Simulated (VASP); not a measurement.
# LaS (Fm-3m) in VASP: further runs

Runs on LaS. Level: r2SCAN. Tasks: single point.

Everything below comes from runs of VASP 6.6.1. Logs are shortened: lines on timing, memory, paths and dates and some standing lists are left out, and cuts for length are marked.

**1. The cell of the first run**

Symmetry: Fm-3m, No. 225, cubic system. Conventional cell: a = 5.854 Å, b = 5.854 Å, c = 5.854 Å, α = 90.00°, β = 90.00°, γ = 90.00°. La (site symmetry m-3m) has 6 S at 2.93 Å within 3.9 Å. Within 3.9 Å of S (site symmetry m-3m) lie 6 La at 2.93 Å.

**2. Single point, r2SCAN**

The input, POSCAR:

```
LaS
1.0
    0.0000000000      2.9270000000      2.9270000000
    2.9270000000      0.0000000000      2.9270000000
    2.9270000000      2.9270000000      0.0000000000
La S
1 1
Direct
    0.0000000000      0.0000000000      0.0000000000
    0.5000000000      0.5000000000      0.5000000000
```

The input, INCAR.step1:

```
SYSTEM = LaS
  PREC = Accurate
  ENCUT = 550
  ISMEAR = 0
  SIGMA = 0.25
  LREAL = .FALSE.
  LASPH = .TRUE.
  NELM = 200
  NBANDS = 16
  GGA = PE
  ALGO = Normal
  EDIFF = 1E-5
  LWAVE = .TRUE.
  LCHARG = .FALSE.
  GGA_COMPAT = .FALSE.
  LMAXMIX = 6
```

The input, INCAR.step2:

```
SYSTEM = LaS
  PREC = Accurate
  ENCUT = 550
  EDIFF = 1E-6
  ISMEAR = 0
  SIGMA = 0.25
  LREAL = .FALSE.
  LASPH = .TRUE.
  NELM = 200
  ALGO = Normal
  ISIF = 2
  LWAVE = .FALSE.
  LCHARG = .FALSE.
  METAGGA = R2SCAN
  LMIXTAU = .TRUE.
  NBANDS = 16
  ISTART = 1
  GGA_COMPAT = .FALSE.
  LMAXMIX = 6
```

The input, KPOINTS:

```
regular mesh
0
G
  6 6 6
  0 0 0
```

Potentials or basis: VASP PAW PBE potentials, release 64 (La, S).

Started as:

```bash
cat potpaw_PBE.64/La/POTCAR potpaw_PBE.64/S/POTCAR > POTCAR
cp INCAR.step1 INCAR
mpirun -np 1 vasp_std > vasp.out
cp INCAR.step2 INCAR
mpirun -np 1 vasp_std > vasp.out
```

OUTCAR:

```text
SYSTEM = LaS
   PREC = Accurate
   ENCUT = 550
   EDIFF = 1E-6
   ISMEAR = 0
   LREAL = .FALSE.
   LASPH = .TRUE.
   NELM = 200
   ISIF = 2
   METAGGA = R2SCAN
   ISTART = 1

 ion  position               nearest neighbor table
   1  0.000  0.000  0.000-   2 2.93   2 2.93   2 2.93   2 2.93   2 2.93   2 2.93
   2  0.500  0.500  0.500-   1 2.93   1 2.93   1 2.93   1 2.93   1 2.93   1 2.93

  LATTYP: Found a face centered cubic cell.
 ALAT       =     5.8540000000

  Lattice vectors:

 A1 = (   0.0000000000,   2.9270000000,   2.9270000000)
 A2 = (   2.9270000000,   0.0000000000,   2.9270000000)
 A3 = (   2.9270000000,   2.9270000000,   0.0000000000)

Analysis of symmetry for initial positions (statically):
=====================================================================
 Subroutine PRICEL returns:
 Original cell was already a primitive cell.

 Routine SETGRP: Setting up the symmetry group for a
 face centered cubic supercell.

 Subroutine GETGRP returns: Found 48 space group operations
 (whereof 48 operations were pure point group operations)
 out of a pool of 48 trial point group operations.

The static configuration has the point symmetry O_h .

Analysis of symmetry for dynamics (positions and initial velocities):
=====================================================================
 Subroutine PRICEL returns:
 Original cell was already a primitive cell.

 Routine SETGRP: Setting up the symmetry group for a
 face centered cubic supercell.

 Subroutine GETGRP returns: Found 48 space group operations
 (whereof 48 operations were pure point group operations)
 out of a pool of 48 trial point group operations.

The dynamic configuration has the point symmetry O_h .

 Subroutine INISYM returns: Found 48 space group operations
 (whereof 48 operations are pure point group operations),
 and found     1 'primitive' translations

----------------------------------------------------------------------------------------

                                     Primitive cell

  volume of cell :      50.1531

  direct lattice vectors                    reciprocal lattice vectors
     0.000000000  2.927000000  2.927000000    -0.170823369  0.170823369  0.170823369
     2.927000000  0.000000000  2.927000000     0.170823369 -0.170823369  0.170823369
     2.927000000  2.927000000  0.000000000     0.170823369  0.170823369 -0.170823369

  length of vectors
     4.139403097  4.139403097  4.139403097     0.295874754  0.295874754  0.295874754

  position of ions in fractional coordinates (direct lattice)
     0.000000000  0.000000000  0.000000000
     0.500000000  0.500000000  0.500000000

  ion indices of the primitive-cell ions
   primitive index   ion index
                 1           1
                 2           2

----------------------------------------------------------------------------------------

 KPOINTS: regular mesh

Automatic generation of k-mesh.
 Grid dimensions read from file:
 generate k-points for:    6    6    6

 Generating k-lattice:

  Cartesian coordinates                     Fractional coordinates (reciprocal lattice)
    -0.028470561  0.028470561  0.028470561     0.166666667  0.000000000  0.000000000
     0.028470561 -0.028470561  0.028470561     0.000000000  0.166666667  0.000000000
     0.028470561  0.028470561 -0.028470561     0.000000000  0.000000000  0.166666667

  Length of vectors
     0.049312459  0.049312459  0.049312459

  Shift w.r.t. Gamma in fractional coordinates (k-lattice)
     0.000000000  0.000000000  0.000000000

 Subroutine IBZKPT returns following result:
 ===========================================

 Found     16 irreducible k-points:

 Following reciprocal coordinates:
            Coordinates               Weight
  0.000000  0.000000  0.000000      1.000000
  0.166667  0.000000  0.000000      8.000000
  0.333333  0.000000  0.000000      8.000000
  0.500000  0.000000  0.000000      4.000000
  0.166667  0.166667  0.000000      6.000000
  0.333333  0.166667  0.000000     24.000000
[... 8 lines left out ...]
 -0.333333  0.333333  0.166667     24.000000
 -0.333333  0.500000  0.166667     12.000000
   k-points           NKPTS =     16   k-points in BZ     NKDIM =     16   number of bands    NBANDS=     16
   number of dos      NEDOS =    301   number of ions     NIONS =      2
   total plane-waves  NPLWV =  32768
   dimension x,y,z NGX =    32 NGY =   32 NGZ =   32
   dimension x,y,z NGXF=    64 NGYF=   64 NGZF=   64
   ions per type =               1   1
   NGX,Y,Z   is equivalent  to a cutoff of  12.85, 12.85, 12.85 a.u.
   NGXF,Y,Z  is equivalent  to a cutoff of  25.70, 25.70, 25.70 a.u.
 SYSTEM =  LaS
   PREC   = accura    normal or accurate (medium, high low for compatibility)
   ISTART =      1    job   : 0-new  1-cont  2-samecut
   ICHARG =      0    charge: 1-file 2-atom 10-const
   ISPIN  =      1    spin polarized calculation?
   LNONCOLLINEAR =      F non collinear calculations
   LSORBIT =      F    spin-orbit coupling
   LASPH  =      T    aspherical Exc in radial PAW
   ENCUT  =  550.0 eV  40.42 Ry    6.36 a.u.   7.92  7.92  7.92*2*pi/ulx,y,z
   NELM   =    200;   NELMIN=  2; NELMDL=  0     # of ELM steps
   EDIFF  = 0.1E-05   stopping-criterion for ELM
   LREAL  =      F    real-space projection
   EDIFFG = 0.1E-04   stopping-criterion for IOM
   NSW    =      0    number of steps for IOM
   IBRION =     -1    ionic relax: 0-MD 1-quasi-New 2-CG
   NFREE  =      0    steps in history (QN), initial steepest desc. (CG)
   ISIF   =      2    stress and relaxation
   ISYM   =      2    0-nonsym 1-usesym 2-fastsym
   POTIM  = 0.5000    time-step for ionic-motion
   TEBEG  =    0.0;   TEEND  =   0.0 temperature during run
   PSTRESS=    0.0 pullay stress
   NELECT =      17.0000    total number of electrons
   NUPDOWN=      -1.0000    fix difference up-down
   EMIN   =  10.00;   EMAX   =-10.00  energy-range for DOS
   EFERMI =   0.00;   METHOD = LEGACY
   ISMEAR =     0;   SIGMA  =   0.25  broadening in eV -4-tet -1-fermi 0-gaus
   EFERMI_NEDOS =   21; number of points for ismear=-14 and -15
   IALGO  =     38    algorithm
   IMIX   =      4    mixing-type and parameters
     AMIX     =   0.40;   BMIX     =  1.00
     AMIX_MAG =   1.60;   BMIX_MAG =  1.00
  volume/ion in A,a.u.               =      25.08       169.23
  Fermi-wavevector in a.u.,A,eV,Ry     =   1.141454  2.157035 17.727265  1.302917
  Thomas-Fermi vector in A             =   2.278154
   LORBIT       =      0    0 simple, 1 ext, 2 COOP (PROOUT), +10 PAW based schemes
   METAGGA = R2SCAN    functional components
   LHFCALC =     F    Hartree Fock is set to
   AEXX    =    0.0000 exact exchange contribution
   IVDW    =     0    specifies the selected vdW correction
   LEPSILON=     F    determine dielectric tensor
   LRPA    =     F    only Hartree local field effects (RPA)
 non-spin polarized calculation
 Gauss-broadening in eV      SIGMA  =   0.25
  energy-cutoff  :      550.00
  volume of cell :       50.15
 maximum number of plane-waves:      1484
   NGX = 15   NGY = 15   NGZ = 15

 number of electron      16.9999999 magnetization

 Free energy of the ion-electron system (eV)
  ---------------------------------------------------
  ext. energy  EPLUGINS =         0.00000000
  ---------------------------------------------------
  free energy    TOTEN  =       -42.66910738 eV

  energy without entropy =      -42.64955995  energy(sigma->0) =      -42.65933367

 E-fermi :   9.2355     XC(G=0): -10.5947

 val. band max:        8.8113848336   @ k =   0.5000   0.3333   0.1667
 cond. band min:       9.3044496764   @ k =   0.1667   0.0000   0.0000
 fundamental gap:      0.4930648429
 Fermi energy:         9.2354513032

 k-point     1 :       0.0000    0.0000    0.0000
  band No.  band energies     occupation
      1     -25.2775      2.00000
      2      -8.3633      2.00000
      3      -8.3633      2.00000
      4      -8.3633      2.00000
      5      -5.6377      2.00000
      6       5.4551      2.00000
[... 8 lines left out ...]
     15      11.0801      0.00000
     16      11.4484      0.00000

 k-point     2 :       0.1667    0.0000    0.0000
  band No.  band energies     occupation
      1     -25.2575      2.00000
      2      -8.7770      2.00000
      3      -8.3768      2.00000
      4      -8.3768      2.00000
      5      -5.1569      2.00000
      6       4.6730      2.00000
[... 8 lines left out ...]
     15      11.4527      0.00000
     16      11.5257      0.00000

 k-point     3 :       0.3333    0.0000    0.0000
  band No.  band energies     occupation
      1     -25.2170      2.00000
      2      -9.3862      2.00000
      3      -8.4032      2.00000
      4      -8.4032      2.00000
      5      -4.3968      2.00000
      6       3.4895      2.00000
[... 8 lines left out ...]
     15      11.4612      0.00000
     16      11.8768      0.00000

 k-point     4 :       0.5000    0.0000    0.0000
  band No.  band energies     occupation
      1     -25.1966      2.00000
      2      -9.6351      2.00000
      3      -8.4163      2.00000
      4      -8.4163      2.00000
      5      -4.0609      2.00000
      6       2.9870      2.00000
[... 8 lines left out ...]
     15      11.4654      0.00000
     16      12.0193      0.00000
[... 172 lines left out ...]
 k-point    14 :       0.5000    0.3333    0.1667
  band No.  band energies     occupation
      1     -25.1914      2.00000
      2      -9.2254      2.00000
      3      -8.6701      2.00000
      4      -8.5171      2.00000
      5      -4.7468      2.00000
      6       3.8331      2.00000
[... 8 lines left out ...]
     15      11.3916      0.00000
     16      11.7850      0.00000

 k-point    15 :      -0.3333    0.3333    0.1667
  band No.  band energies     occupation
      1     -25.1782      2.00000
      2      -9.2281      2.00000
      3      -8.7488      2.00000
      4      -8.5917      2.00000
      5      -4.7374      2.00000
      6       3.8019      2.00000
[... 8 lines left out ...]
     15      11.3661      0.00000
     16      11.9371      0.00000

 k-point    16 :      -0.3333    0.5000    0.1667
  band No.  band energies     occupation
      1     -25.1723      2.00000
      2      -8.9557      2.00000
      3      -8.8283      2.00000
      4      -8.7469      2.00000
      5      -5.0991      2.00000
      6       4.3052      2.00000
[... 8 lines left out ...]
     15      11.3620      0.00000
     16      11.7848      0.00000

------------------------ aborting loop because EDIFF is reached ----------------------------------------

  FORCE on cell =-STRESS in cart. coord.  units (eV):
  Direction    XX          YY          ZZ          XY          YZ          ZX
  --------------------------------------------------------------------------------------
  -------------------------------------------------------------------------------------
  Total        0.3811724      0.3811724      0.3811724      0.0000000      0.0000000      0.0000000
  in kB       12.1768187     12.1768187     12.1768187      0.0000000      0.0000000      0.0000000
  external PRESSURE =      12.1768187 kB  Pullay stress =       0.0000000 kB

 VOLUME and BASIS-vectors are now :
 -----------------------------------------------------------------------------
  energy-cutoff  :      550.00
  volume of cell :       50.15
      direct lattice vectors                 reciprocal lattice vectors
     0.000000000  2.927000000  2.927000000    -0.170823369  0.170823369  0.170823369
     2.927000000  0.000000000  2.927000000     0.170823369 -0.170823369  0.170823369
     2.927000000  2.927000000  0.000000000     0.170823369  0.170823369 -0.170823369

 POSITION                                       TOTAL-FORCE (eV/Angst)
 -----------------------------------------------------------------------------------
      0.00000      0.00000      0.00000         0.000000      0.000000      0.000000
      2.92700      2.92700      2.92700        -0.000000     -0.000000     -0.000000
 -----------------------------------------------------------------------------------
    total drift:                               -0.000000      0.000000      0.000000

  FREE ENERGIE OF THE ION-ELECTRON SYSTEM (eV)
  ---------------------------------------------------
  free  energy   TOTEN  =       -42.6691073845 eV

  energy  without entropy=      -42.6495599537  energy(sigma->0) =      -42.65933367
```

Run time: 79 s. Hardware: 1 thread of Intel Xeon (Emerald Rapids), shared host; peak memory 0.2 GiB.

What came out:

```
Free energy            : -42.6691 eV
Pressure               : 1.2 GPa
Band gap on the k mesh : zero (an odd number of electrons rules out a gap without spin polarisation)
```

Levels at points of the mesh, in eV from the Fermi level:
```tsv
k point	band 6	band 7	band 8	band 9	band 10	band 11
(0.00, 0.00, 0.00)	-3.78	-3.78	-3.78	0.09	0.09	0.09
(0.50, 0.00, 0.00)	-6.25	-5.28	-5.28	1.20	1.63	1.63
(0.50, 0.50, 0.00)	-4.21	-3.83	-3.83	-2.01	1.85	1.86
```

Caveat: so wide a smearing shifts energies and pressures; the PAW data sets were made with another functional, which shifts forces and pressure a little; spin-orbit coupling is left out, which moves the levels of the heavy elements; an odd number of electrons without spin polarisation forces a metal; a magnetic or distorted state may lie lower.

**3. Single point, r2SCAN**

POSCAR is that of step 2.

The input, INCAR.step1:

```
PREC     = Accurate       # precision mode
ENCUT    = 550            # plane-wave cutoff, eV
ISMEAR   = 0              # smearing method
SIGMA    = 0.05           # smearing width, eV
LREAL    = F              # projectors in reciprocal space
LASPH    = T              # aspherical terms in the spheres
NELM     = 200            # most SCF steps
NBANDS   = 16             # bands
GGA      = PE             # functional
ALGO     = Normal         # electronic algorithm
EDIFF    = 1E-5           # SCF threshold, eV
LWAVE    = T              # write WAVECAR
LCHARG   = F              # write CHGCAR
GGA_COMPAT= F            
LMAXMIX  = 6              # l up to which the mixer works
```

The input, INCAR.step2:

```
PREC     = Accurate       # precision mode
ENCUT    = 550            # plane-wave cutoff, eV
EDIFF    = 1E-6           # SCF threshold, eV
ISMEAR   = 0              # smearing method
SIGMA    = 0.05           # smearing width, eV
LREAL    = F              # projectors in reciprocal space
LASPH    = T              # aspherical terms in the spheres
NELM     = 200            # most SCF steps
ALGO     = Normal         # electronic algorithm
ISIF     = 2              # what is computed and relaxed
LWAVE    = F              # write WAVECAR
LCHARG   = F              # write CHGCAR
METAGGA  = R2SCAN         # meta-GGA
LMIXTAU  = T            
NBANDS   = 16             # bands
ISTART   = 1            
GGA_COMPAT= F            
LMAXMIX  = 6              # l up to which the mixer works
```

The input, KPOINTS:

```
regular mesh
0
Gamma
  6 6 6
```

Potentials or basis: VASP PAW PBE potentials, release 64 (La, S).

Started as:

```bash
cat potpaw_PBE.64/La/POTCAR potpaw_PBE.64/S/POTCAR > POTCAR
cp INCAR.step1 INCAR
mpirun -np 1 vasp_std > vasp.out
cp INCAR.step2 INCAR
mpirun -np 1 vasp_std > vasp.out
```

It took 2.1 min on 1 thread of Intel Xeon 8481C, shared host; peak memory 0.19 GiB.

The run converged. Its results:

```
Free energy            : -42.6562 eV
Pressure               : 1.2 GPa
Band gap on the k mesh : zero (an odd number of electrons rules out a gap without spin polarisation)
```

Levels at points of the mesh, in eV from the Fermi level:
```csv
k point,band 5,band 6,band 7,band 8,band 9,band 10,band 11,band 12
"(0.00, 0.00, 0.00)",-14.94,-3.85,-3.85,-3.85,0.03,0.03,0.03,1.05
"(0.50, 0.00, 0.00)",-13.36,-6.31,-5.35,-5.35,1.13,1.57,1.57,1.94
"(0.50, 0.50, 0.00)",-14.84,-4.27,-3.90,-3.90,-2.08,1.78,1.79,1.92
```

Caveat: the PAW data sets were made with another functional, which shifts forces and pressure a little; spin-orbit coupling is left out, which moves the levels of the heavy elements; an odd number of electrons without spin polarisation forces a metal; a magnetic or distorted state may lie lower.

The gap in the log of VASP goes by the Fermi energy; the results here count the filled bands.